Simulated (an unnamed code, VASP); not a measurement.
# SiNi: VASP beside the unnamed code, part 2 of 2

Aim: how closely do two programs agree when they are given the same cell, functional and k mesh? Of the first pair: The structure shown is the start of the unnamed-code relaxation below; VASP solves that cell, so the two are compared at the walk's first step.

VASP 6.6.1 and the unnamed code.

So far. Step 3 (VASP: single point, LDA, start cell, pair 1): The run ends at a pressure of -9.78 GPa, with forces up to 0.038 eV/Å.

### 6. VASP: single point, LDA, cell relaxed in part, pair 2

Level of this step: LDA, no spin polarisation; plane waves and PAW (Si, Ni) (VASP).

The same cell, functional (in two slightly different forms), mesh and smearing now go to VASP, with its own data sets.

File INCAR:

```
SYSTEM = SiNi
PREC = Accurate
ENCUT = 600
EDIFF = 1E-06
NELM = 120
ISMEAR = 1
SIGMA = 0.2
LREAL = .FALSE.
ALGO = Normal
GGA = CA
NBANDS = 36
LASPH = .TRUE.
LORBIT = 11
LWAVE = .FALSE.
LCHARG = .FALSE.
ISIF = 2
GGA_COMPAT = .FALSE.
KPAR = 2
```

File POSCAR:

```
SiNi
1.0
    5.1335951917      0.0000000000      0.0000000000
    0.0000000000      3.3880540671      0.0000000000
    0.0000000000      0.0000000000      5.6149192658
Si Ni
4 4
Direct
    0.3166720694      0.7500000000      0.0852138533
    0.1833279306      0.2500000000      0.5852138533
    0.8166720694      0.7500000000      0.4147861467
    0.6833279306      0.2500000000      0.9147861467
    0.0066096244      0.2500000000      0.1911645659
    0.4933903756      0.7500000000      0.6911645659
    0.5066096244      0.2500000000      0.3088354341
    0.9933903756      0.7500000000      0.8088354341
```

File KPOINTS:

```
Automatic mesh
0
Gamma
8 12 8
0 0 0
```

The projector-augmented-wave data sets are Si and Ni (LDA family, release 64).

On the command line:

```sh
$ mpirun -np 2 vasp_std
```

Numbers of over 12 decimals in the logs are rounded to 6 here.

The program printed:

```text
[... set-up lines as in an earlier step ...]
 entering main loop
       N       E                     dE             d eps       ncg     rms          rms(c)
DAV:   1     0.389363472016E+03    0.38936E+03   -0.26834E+04 12600   0.204E+03
DAV:   2    -0.265622219562E+02   -0.41593E+03   -0.40263E+03 12604   0.404E+02
DAV:   3    -0.604175416523E+02   -0.33855E+02   -0.32671E+02 13732   0.138E+02
DAV:   4    -0.617755156914E+02   -0.13580E+01   -0.13448E+01 15608   0.248E+01
[...]
DAV:  13    -0.549011864839E+02    0.50357E-04   -0.80475E-05 19412   0.108E-01    0.339E-02
DAV:  14    -0.549011828950E+02    0.35889E-05   -0.28356E-05 18304   0.295E-02    0.481E-03
DAV:  15    -0.549011829664E+02   -0.71335E-07   -0.10774E-06  8140   0.988E-03
   1 F= -.54901183E+02 E0= -.54902798E+02  d E =0.484506E-02
```

Hardware: 2 MPI ranks of Intel Xeon 6975P-C (Granite Rapids), shared host.

Parts of OUTCAR (step 6):

```text
  Total       -5.8299781     -5.9180806     -5.8199707      0.0000000      0.0000000      0.0000000
  in kB      -95.6449488    -97.0903337    -95.4807707      0.0000000      0.0000000      0.0000000
  external PRESSURE =     -96.0720177 kB  Pullay stress =       0.0000000 kB

 POSITION                                       TOTAL-FORCE (eV/Angst)
 -----------------------------------------------------------------------------------
      1.62567      2.54104      0.47847         0.002583      0.000000      0.002994
      0.94113      0.84701      3.28593        -0.002583      0.000000      0.002994
      4.19246      2.54104      2.32899         0.002583      0.000000     -0.002994
      3.50793      0.84701      5.13645        -0.002583      0.000000     -0.002994
      0.03393      0.84701      1.07337         0.015622      0.000000     -0.003361
      2.53287      2.54104      3.88083        -0.015622      0.000000     -0.003361
      2.60073      0.84701      1.73409         0.015622      0.000000      0.003361
      5.09966      2.54104      4.54155        -0.015622     -0.000000      0.003361
 -----------------------------------------------------------------------------------
    total drift:                                0.000000      0.000000      0.000000

  FREE ENERGIE OF THE ION-ELECTRON SYSTEM (eV)
  ---------------------------------------------------
  free  energy   TOTEN  =       -54.9011829664 eV

  energy  without entropy=      -54.9060280271  energy(sigma->0) =      -54.90279799

[... 1 part as in an earlier step ...]

[... 2 further parts left out ...]
[key lines of the parts left out:]
E-fermi :  10.1694
```

The run ends at a pressure of -9.61 GPa, with forces up to 0.016 eV/Å.

### 7. Comparison

What differs besides the data sets and the points named for the pairs above, as far as they apply: the data sets hold 88 valence electrons in the unnamed code (on its PAW soft_1 files) and 56 in VASP; the cutoff is 420 eV in the unnamed code and 600 eV in VASP; the unnamed code's pressure holds a Pulay correction, VASP's none. Total energies have different zeros and are not compared.

Compared:

```csv
quantity,unnamed code,VASP,difference
pressure (GPa),-9.88,-9.61,-0.27
```

The largest component of a force difference here is 15 meV/Å.

### 8. The unnamed code: relaxation, LDA

This run makes the geometry at which the two programs are then compared. The cell compared in this pair holds 86.60 Å³, against 97.66 Å³ for the pair before.

The structure compared here is the end of the unnamed-code relaxation.

File input.yaml:

```yaml
crystal:
  lattice:
    - [4.9377842999, 0.0, 0.0]
    - [0.0, 3.2907675344, 0.0]
    - [0.0, 0.0, 5.3297659472]
  atoms:
    - { symbol: Si, position: [0.3224678538, 0.75, 0.0896793834] }
    - { symbol: Si, position: [0.1775321462, 0.25, 0.5896793834] }
    - { symbol: Si, position: [0.8224678538, 0.75, 0.4103206166] }
    - { symbol: Si, position: [0.6775321462, 0.25, 0.9103206166] }
    - { symbol: Ni, position: [0.0110308089, 0.25, 0.1857107561] }
    - { symbol: Ni, position: [0.4889691911, 0.75, 0.6857107561] }
    - { symbol: Ni, position: [0.5110308089, 0.25, 0.3142892439] }
    - { symbol: Ni, position: [0.9889691911, 0.75, 0.8142892439] }
kpoints:
  mp_grid: { grid: [8, 12, 8] }
hamiltonian:
  xc: lda
  pseudopotentials: { kind: paw, paw: { folder: soft_1 }, xc_functional: pbe }
scf:
  occupations: { method: methfessel_paxton, width: 0.2 }
output:
  forces: true
  stress: true
  eigenvalues: true
relax:
  adjacent_minimum: "off"
  f_tol: 0.001
  max_steps: 60
  cell: { stress_tol: 0.01, fix: [volume] }
```

On the command line:

```sh
$ dft run input.yaml --threads 8 --pin off --max-ram 16384MiB --backend cpu --events-out ev --progress --plain --runs-dir out
```

The program printed:

```text
[...]
Crystal: 8 atoms, lattice volume = 86.604 Å³
Basis set: ecut = 420 eV, 1719 PW (Γ)
Bands: 53, of which v1, the nominal top of the filled ones, is band 44 counted from 1 (43 counted from 0)
Symmetry: 8 space group operations
[...]
k-points: 175 of 768
[...]
atoms:
    - { symbol: Si, position: [0.323838, 0.750000, 0.091559] }
    - { symbol: Si, position: [0.176162, 0.25, 0.591559] }
    - { symbol: Si, position: [0.823838, 0.750000, 0.408441] }
    - { symbol: Si, position: [0.676162, 0.25, 0.908441] }
    - { symbol: Ni, position: [0.012163, 0.25, 0.184551] }
    - { symbol: Ni, position: [0.487837, 0.750000, 0.684551] }
    - { symbol: Ni, position: [0.512163, 0.25, 0.315449] }
    - { symbol: Ni, position: [0.987837, 0.750000, 0.815449] }
[key lines of the parts left out:]
SCF converged after 7 iterations
Free energy (F): -25532.824506 eV
Fermi energy:    16.515490 eV
P = ⅓ Tr σ = 13.5822 GPa (135.822 kbar)
```

It took 47 s on 8 threads of Arm Neoverse V2, shared host; peak memory 0.92 GiB.

### 9. VASP: single point, LDA, cell relaxed in part, pair 3

The same cell, functional (in two slightly different forms), mesh and smearing now go to VASP, with its own data sets.

INCAR is that of step 6.

File POSCAR:

```
SiNi
1.0
    4.9316370040      0.0000000000      0.0000000000
    0.0000000000      3.3100391348      0.0000000000
    0.0000000000      0.0000000000      5.3053400447
Si Ni
4 4
Direct
    0.3238377931      0.7500000000      0.0915587650
    0.1761622069      0.2500000000      0.5915587650
    0.8238377931      0.7500000000      0.4084412350
    0.6761622069      0.2500000000      0.9084412350
    0.0121628900      0.2500000000      0.1845512382
    0.4878371100      0.7500000000      0.6845512382
    0.5121628900      0.2500000000      0.3154487618
    0.9878371100      0.7500000000      0.8154487618
```

KPOINTS is that of step 6.

On the command line:

```sh
$ mpirun -np 2 vasp_std
```

The program printed:

```text
[... set-up lines as in an earlier step ...]
 entering main loop
       N       E                     dE             d eps       ncg     rms          rms(c)
DAV:   1     0.403194257933E+03    0.40319E+03   -0.27093E+04 12600   0.211E+03
DAV:   2    -0.242668829925E+02   -0.42746E+03   -0.41314E+03 12608   0.418E+02
DAV:   3    -0.606454201037E+02   -0.36379E+02   -0.35238E+02 13620   0.145E+02
DAV:   4    -0.620457523331E+02   -0.14003E+01   -0.13883E+01 15480   0.260E+01
[...]
DAV:  13    -0.548363938387E+02    0.33051E-04   -0.57229E-05 19524   0.750E-02    0.376E-02
DAV:  14    -0.548363910308E+02    0.28080E-05   -0.22014E-05 16468   0.261E-02    0.744E-03
DAV:  15    -0.548363906948E+02    0.33594E-06   -0.28264E-06  9436   0.252E-02
   1 F= -.54836391E+02 E0= -.54836311E+02  d E =-.239850E-03
```

OUTCAR, selected parts (step 9):

```text
  Total        7.5301827      7.4801121      7.5406007      0.0000000      0.0000000      0.0000000
  in kB      139.3088281    138.3825201    139.5015625      0.0000000      0.0000000      0.0000000
  external PRESSURE =     139.0643036 kB  Pullay stress =       0.0000000 kB

 POSITION                                       TOTAL-FORCE (eV/Angst)
 -----------------------------------------------------------------------------------
      1.59705      2.48253      0.48575         0.001297      0.000000      0.004879
      0.86877      0.82751      3.13842        -0.001297      0.000000      0.004879
      4.06287      2.48253      2.16692         0.001297      0.000000     -0.004879
      3.33459      0.82751      4.81959        -0.001297      0.000000     -0.004879
      0.05998      0.82751      0.97911         0.017439     -0.000000     -0.013848
      2.40584      2.48253      3.63178        -0.017439     -0.000000     -0.013848
      2.52580      0.82751      1.67356         0.017439      0.000000      0.013848
      4.87165      2.48253      4.32623        -0.017439     -0.000000      0.013848
 -----------------------------------------------------------------------------------
    total drift:                               -0.000000      0.000000     -0.000000

  FREE ENERGIE OF THE ION-ELECTRON SYSTEM (eV)
  ---------------------------------------------------
  free  energy   TOTEN  =       -54.8363906948 eV

  energy  without entropy=      -54.8361508450  energy(sigma->0) =      -54.83631074

[... 1 part as in an earlier step ...]

[... 2 further parts left out ...]
[key lines of the parts left out:]
E-fermi :  12.0456
```

The run ends at a pressure of 13.91 GPa, with forces up to 0.022 eV/Å.

### 10. Differences

What differs besides the data sets and the points named for the pairs above, as far as they apply: the data sets hold 88 valence electrons in the unnamed code (on its PAW soft_1 files) and 56 in VASP. Total energies have different zeros and are not compared.

The two programs side by side:

```csv
quantity,unnamed code,VASP,difference
pressure (GPa),13.58,13.91,-0.32
```

The largest component of a force difference here is 17 meV/Å.

### 11. Summary of results

* r.m.s. force difference (single point, LDA, start cell, pair 1): 6.9 meV/Å
* difference in pressure (single point, LDA, cell relaxed in part, pair 2): -0.27 GPa
* r.m.s. force difference (single point, LDA, cell relaxed in part, pair 2): 6.6 meV/Å
* difference in pressure (single point, LDA, cell relaxed in part, pair 3): -0.32 GPa
* r.m.s. force difference (single point, LDA, cell relaxed in part, pair 3): 9.4 meV/Å

**Reading.** The r.m.s. force difference is 9.4 meV/Å (single point, LDA, cell relaxed in part, pair 3), within the 12 meV/Å picked in this series as the mark of a large difference. The data sets hold unlike numbers of valence electrons (88 in the unnamed code and 56 in VASP), so part of the differences may come from the potentials. 1 further pair of this series is not shown here. How closely two codes agree says nothing of how well the functional describes the real material.

[Lines on the potential files, build, host, timing and source positions are cut from VASP's logs without a mark.]

[Logs are printed without paths, hosts, clocks, repeated set-up lines and the standing remarks that a program may print on its own settings, such as how far it seeks lower states.]

[Hosts, paths, dates, database ids (printed as entryN), source tags and the programs' standing remarks are cut or masked in the printed files.]

[VASP runs that did not converge can be left out without a line of their own.]
